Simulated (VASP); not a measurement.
# MgNiH (P4/mmm) in VASP: further runs

MgNiH is run at these levels: PBEsol; tasks: single point.

All numbers are computed with VASP 6.6.1; they aren't measurements. Logs are shortened: lines on timing, memory, paths and dates and some standing lists are left out, and cuts for length are marked.

## (1) The cell of the first run

The structure is tetragonal, space group P4/mmm (No. 123). Conventional cell: a = 3.128 Å, b = 3.128 Å, c = 3.179 Å, α = 90.00°, β = 90.00°, γ = 90.00°. Mg (site symmetry 4/mmm) has 4 H at 2.21 Å and 8 Ni at 2.72 Å within 2.9 Å. Ni (site symmetry 4/mmm) has 2 H at 1.59 Å within 2.1 Å. H (site symmetry 4/mmm) has 2 Ni at 1.59 Å within 2.1 Å.

## (2) Single point, PBEsol (biaxial strain in the a-b plane: +2.0 %, then relaxed in part)

Contents of INCAR:

```
SYSTEM = MgNiH
PREC = Accurate
ENCUT = 520
EDIFF = 1E-6
ISMEAR = 0
SIGMA = 0.1
LREAL = .FALSE.
LASPH = .TRUE.
NELM = 60
ALGO = Normal
ISIF = 2
LWAVE = .FALSE.
LCHARG = .FALSE.
GGA = PS
NBANDS = 14
```

Contents of KPOINTS:

```
regular mesh
0
G
  14 14 14
  0 0 0
```

Contents of POSCAR:

```
MgNiH
1.0
    3.1280617909      0.0000000000      0.0000000000
    0.0000000000      3.1280617909      0.0000000000
    0.0000000000      0.0000000000      3.1789560238
Mg Ni H
1 1 1
Direct
    0.0000000000      0.0000000000      0.0000000000
    0.5000000000      0.5000000000      0.5000000000
    0.5000000000      0.5000000000      0.0000000000
```

Potentials or basis: VASP PAW PBE potentials, release 64 (Mg, Ni, H).

The run is started by

```
cat potpaw_PBE.64/Mg/POTCAR potpaw_PBE.64/Ni/POTCAR potpaw_PBE.64/H/POTCAR > POTCAR
mpirun -np 1 vasp_std > vasp.out
```

OUTCAR:

```text
SYSTEM = MgNiH
   PREC = Accurate
   ENCUT = 520
   EDIFF = 1E-6
   ISMEAR = 0
   LREAL = .FALSE.
   LASPH = .TRUE.
   NELM = 60
   ISIF = 2
   GGA = PS

 ion  position               nearest neighbor table
   1  0.000  0.000  0.000-   3 2.21   3 2.21   3 2.21   3 2.21   2 2.72   2 2.72   2 2.72   2 2.72
                             2 2.72   2 2.72   2 2.72   2 2.72
   2  0.500  0.500  0.500-   3 1.59   3 1.59   1 2.72   1 2.72   1 2.72   1 2.72   1 2.72   1 2.72
                             1 2.72   1 2.72
   3  0.500  0.500  0.000-   2 1.59   2 1.59   1 2.21   1 2.21   1 2.21   1 2.21

  LATTYP: Found a simple tetragonal cell.
 ALAT       =     3.1280617909
 C/A-ratio  =     1.0162702134

  Lattice vectors:

 A1 = (   3.1280617909,   0.0000000000,   0.0000000000)
 A2 = (   0.0000000000,   3.1280617909,   0.0000000000)
 A3 = (   0.0000000000,   0.0000000000,   3.1789560238)

Analysis of symmetry for initial positions (statically):
=====================================================================
 Subroutine PRICEL returns:
 Original cell was already a primitive cell.

 Routine SETGRP: Setting up the symmetry group for a
 simple tetragonal supercell.

 Subroutine GETGRP returns: Found 16 space group operations
 (whereof 16 operations were pure point group operations)
 out of a pool of 16 trial point group operations.

The static configuration has the point symmetry D_4h.

Analysis of symmetry for dynamics (positions and initial velocities):
=====================================================================
 Subroutine PRICEL returns:
 Original cell was already a primitive cell.

 Routine SETGRP: Setting up the symmetry group for a
 simple tetragonal supercell.

 Subroutine GETGRP returns: Found 16 space group operations
 (whereof 16 operations were pure point group operations)
 out of a pool of 16 trial point group operations.

The dynamic configuration has the point symmetry D_4h.

 Subroutine INISYM returns: Found 16 space group operations
 (whereof 16 operations are pure point group operations),
 and found     1 'primitive' translations

----------------------------------------------------------------------------------------

                                     Primitive cell

  volume of cell :      31.1054

  direct lattice vectors                    reciprocal lattice vectors
     3.128061791  0.000000000  0.000000000     0.319686779  0.000000000  0.000000000
     0.000000000  3.128061791  0.000000000     0.000000000  0.319686779  0.000000000
     0.000000000  0.000000000  3.178956024     0.000000000  0.000000000  0.314568680

  length of vectors
     3.128061791  3.128061791  3.178956024     0.319686779  0.319686779  0.314568680

  position of ions in fractional coordinates (direct lattice)
     0.000000000  0.000000000  0.000000000
     0.500000000  0.500000000  0.500000000
     0.500000000  0.500000000  0.000000000

  ion indices of the primitive-cell ions
   primitive index   ion index
                 1           1
                 2           2
                 3           3

----------------------------------------------------------------------------------------

 KPOINTS: regular mesh

Automatic generation of k-mesh.
 Grid dimensions read from file:
 generate k-points for:   14   14   14

 Generating k-lattice:

  Cartesian coordinates                     Fractional coordinates (reciprocal lattice)
     0.022834770  0.000000000  0.000000000     0.071428571  0.000000000  0.000000000
     0.000000000  0.022834770  0.000000000     0.000000000  0.071428571  0.000000000
     0.000000000  0.000000000  0.022469191     0.000000000  0.000000000  0.071428571

  Length of vectors
     0.022834770  0.022834770  0.022469191

  Shift w.r.t. Gamma in fractional coordinates (k-lattice)
     0.000000000  0.000000000  0.000000000

 Subroutine IBZKPT returns following result:
 ===========================================

 Found    288 irreducible k-points:

 Following reciprocal coordinates:
            Coordinates               Weight
  0.000000  0.000000  0.000000      1.000000
  0.071429  0.000000  0.000000      4.000000
  0.142857  0.000000  0.000000      4.000000
  0.214286  0.000000  0.000000      4.000000
  0.285714  0.000000  0.000000      4.000000
  0.357143  0.000000  0.000000      4.000000
[... 16 lines left out ...]
  0.285714  0.214286  0.000000      8.000000
  0.357143  0.214286  0.000000      8.000000
 [... further k-points ...]
   k-points           NKPTS =    288   k-points in BZ     NKDIM =    288   number of bands    NBANDS=     14
   number of dos      NEDOS =    301   number of ions     NIONS =      3
   total plane-waves  NPLWV =  13824
   dimension x,y,z NGX =    24 NGY =   24 NGZ =   24
   dimension x,y,z NGXF=    48 NGYF=   48 NGZF=   48
   ions per type =               1   1   1
   NGX,Y,Z   is equivalent  to a cutoff of  12.76, 12.76, 12.55 a.u.
   NGXF,Y,Z  is equivalent  to a cutoff of  25.51, 25.51, 25.10 a.u.
 SYSTEM =  MgNiH
   PREC   = accura    normal or accurate (medium, high low for compatibility)
   ISTART =      0    job   : 0-new  1-cont  2-samecut
   ICHARG =      2    charge: 1-file 2-atom 10-const
   ISPIN  =      1    spin polarized calculation?
   LNONCOLLINEAR =      F non collinear calculations
   LSORBIT =      F    spin-orbit coupling
   LASPH  =      T    aspherical Exc in radial PAW
   ENCUT  =  520.0 eV  38.22 Ry    6.18 a.u.   5.82  5.82  5.91*2*pi/ulx,y,z
   NELM   =     60;   NELMIN=  2; NELMDL= -5     # of ELM steps
   EDIFF  = 0.1E-05   stopping-criterion for ELM
   LREAL  =      F    real-space projection
   EDIFFG = 0.1E-04   stopping-criterion for IOM
   NSW    =      0    number of steps for IOM
   IBRION =     -1    ionic relax: 0-MD 1-quasi-New 2-CG
   NFREE  =      0    steps in history (QN), initial steepest desc. (CG)
   ISIF   =      2    stress and relaxation
   ISYM   =      2    0-nonsym 1-usesym 2-fastsym
   POTIM  = 0.5000    time-step for ionic-motion
   TEBEG  =    0.0;   TEEND  =   0.0 temperature during run
   PSTRESS=    0.0 pullay stress
   NELECT =      13.0000    total number of electrons
   NUPDOWN=      -1.0000    fix difference up-down
   EMIN   =  10.00;   EMAX   =-10.00  energy-range for DOS
   EFERMI =   0.00;   METHOD = LEGACY
   ISMEAR =     0;   SIGMA  =   0.10  broadening in eV -4-tet -1-fermi 0-gaus
   EFERMI_NEDOS =   21; number of points for ismear=-14 and -15
   IALGO  =     38    algorithm
   IMIX   =      4    mixing-type and parameters
     AMIX     =   0.40;   BMIX     =  1.00
     AMIX_MAG =   1.60;   BMIX_MAG =  1.00
  volume/ion in A,a.u.               =      10.37        69.97
  Fermi-wavevector in a.u.,A,eV,Ry     =   1.223989  2.313004 20.383560  1.498149
  Thomas-Fermi vector in A             =   2.359080
   LORBIT       =      0    0 simple, 1 ext, 2 COOP (PROOUT), +10 PAW based schemes
   GGA     = PS    functional components
   LHFCALC =     F    Hartree Fock is set to
   AEXX    =    0.0000 exact exchange contribution
   IVDW    =     0    specifies the selected vdW correction
   LEPSILON=     F    determine dielectric tensor
   LRPA    =     F    only Hartree local field effects (RPA)
 non-spin polarized calculation
 Gauss-broadening in eV      SIGMA  =   0.10
  energy-cutoff  :      520.00
  volume of cell :       31.11
 maximum number of plane-waves:       860
 NGX is ok and might be reduce to    24
   NGX = 11   NGY = 11   NGZ = 11

 number of electron      12.9999999 magnetization

 Free energy of the ion-electron system (eV)
  ---------------------------------------------------
  ext. energy  EPLUGINS =         0.00000000
  ---------------------------------------------------
  free energy    TOTEN  =       -11.79396252 eV

  energy without entropy =      -11.78970598  energy(sigma->0) =      -11.79183425

 E-fermi :   5.4935     XC(G=0): -10.9669

 val. band max:        5.4828581319   @ k =   0.3571   0.0714   0.0714
 cond. band min:       5.5073469630   @ k =   0.3571   0.0000   0.1429
 fundamental gap:      0.0244888311
 Fermi energy:         5.4935008918

 k-point     1 :       0.0000    0.0000    0.0000
  band No.  band energies     occupation
      1      -4.6471      2.00000
      2       1.4819      2.00000
      3       3.3206      2.00000
      4       4.0739      2.00000
      5       4.0739      2.00000
      6       4.4451      2.00000
      7      10.9386      0.00000
      8      11.0193      0.00000
      9      11.4637      0.00000
     10      11.4637      0.00000
     11      13.5675      0.00000
     12      16.7593      0.00000
     13      22.4490      0.00000
     14      25.2010      0.00000

 k-point     2 :       0.0714    0.0000    0.0000
  band No.  band energies     occupation
      1      -4.5849      2.00000
      2       1.4961      2.00000
      3       3.3274      2.00000
      4       4.0510      2.00000
      5       4.0764      2.00000
      6       4.4236      2.00000
      7      10.0135      0.00000
      8      11.1086      0.00000
      9      11.5475      0.00000
     10      11.6454      0.00000
     11      14.2964      0.00000
     12      16.9504      0.00000
     13      21.8223      0.00000
     14      23.8762      0.00000
[... 343 lines left out ...]
      1      -3.2849      2.00000
      2       1.7873      2.00000
      3       3.4934      2.00000
      4       3.8332      2.00000
      5       3.9418      2.00000
      6       3.9604      2.00000
      7       6.6095      0.00000
      8       8.2134      0.00000
      9      13.1113      0.00000
     10      13.9839      0.00000
     11      14.9610      0.00000
     12      19.9419      0.00000
     13      20.1904      0.00000
     14      20.3961      0.00000

 k-point    24 :       0.3571    0.2143    0.0000
  band No.  band energies     occupation
      1      -2.9371      2.00000
      2       1.8507      2.00000
      3       3.3831      2.00000
      4       3.7571      2.00000
      5       3.9526      2.00000
      6       3.9647      2.00000
      7       5.7079      0.00243
      8       8.6683      0.00000
      9      13.0724      0.00000
     10      13.7427      0.00000
     11      15.4088      0.00000
     12      18.7460      0.00000
     13      19.0621      0.00000
     14      20.8877      0.00000

 [... further k-points ...]

------------------------ aborting loop because EDIFF is reached ----------------------------------------

  FORCE on cell =-STRESS in cart. coord.  units (eV):
  Direction    XX          YY          ZZ          XY          YZ          ZX
  --------------------------------------------------------------------------------------
  -------------------------------------------------------------------------------------
  Total       -0.5388972     -0.5388972      0.0211708      0.0000000      0.0000000      0.0000000
  in kB      -27.7575629    -27.7575629      1.0904677      0.0000000      0.0000000      0.0000000
  external PRESSURE =     -18.1415527 kB  Pullay stress =       0.0000000 kB

 VOLUME and BASIS-vectors are now :
 -----------------------------------------------------------------------------
  energy-cutoff  :      520.00
  volume of cell :       31.11
      direct lattice vectors                 reciprocal lattice vectors
     3.128061791  0.000000000  0.000000000     0.319686779  0.000000000  0.000000000
     0.000000000  3.128061791  0.000000000     0.000000000  0.319686779  0.000000000
     0.000000000  0.000000000  3.178956024     0.000000000  0.000000000  0.314568680

 POSITION                                       TOTAL-FORCE (eV/Angst)
 -----------------------------------------------------------------------------------
      0.00000      0.00000      0.00000         0.000000      0.000000      0.000000
      1.56403      1.56403      1.58948         0.000000      0.000000      0.000000
      1.56403      1.56403      0.00000         0.000000      0.000000      0.000000
 -----------------------------------------------------------------------------------
    total drift:                                0.000000     -0.000000     -0.000000

  FREE ENERGIE OF THE ION-ELECTRON SYSTEM (eV)
  ---------------------------------------------------
  free  energy   TOTEN  =       -11.7939625208 eV

  energy  without entropy=      -11.7897059821  energy(sigma->0) =      -11.79183425
```

Wall time 38 s (1 thread of Intel Xeon Platinum 8375C at 2.90GHz (Ice Lake), shared host); peak memory 0.26 GiB.

Results:

```yaml
Free_energy: -11.7940 eV
Pressure: -1.8 GPa
Band_gap_on_the_k_mesh: zero (an odd number of electrons rules out a gap without spin polarisation)
```

Caveat: the cell differs from its parent crystal (biaxial strain in the a-b plane: +2.0 %, then relaxed in part); the PAW data sets were made with another functional, which shifts forces and pressure a little. Spin polarisation is off, so any magnetic state and its effect on volume and gap are missing.

(Continued in part 2 of 2.)

The gap in the log of VASP goes by the Fermi energy; the results here count the filled bands.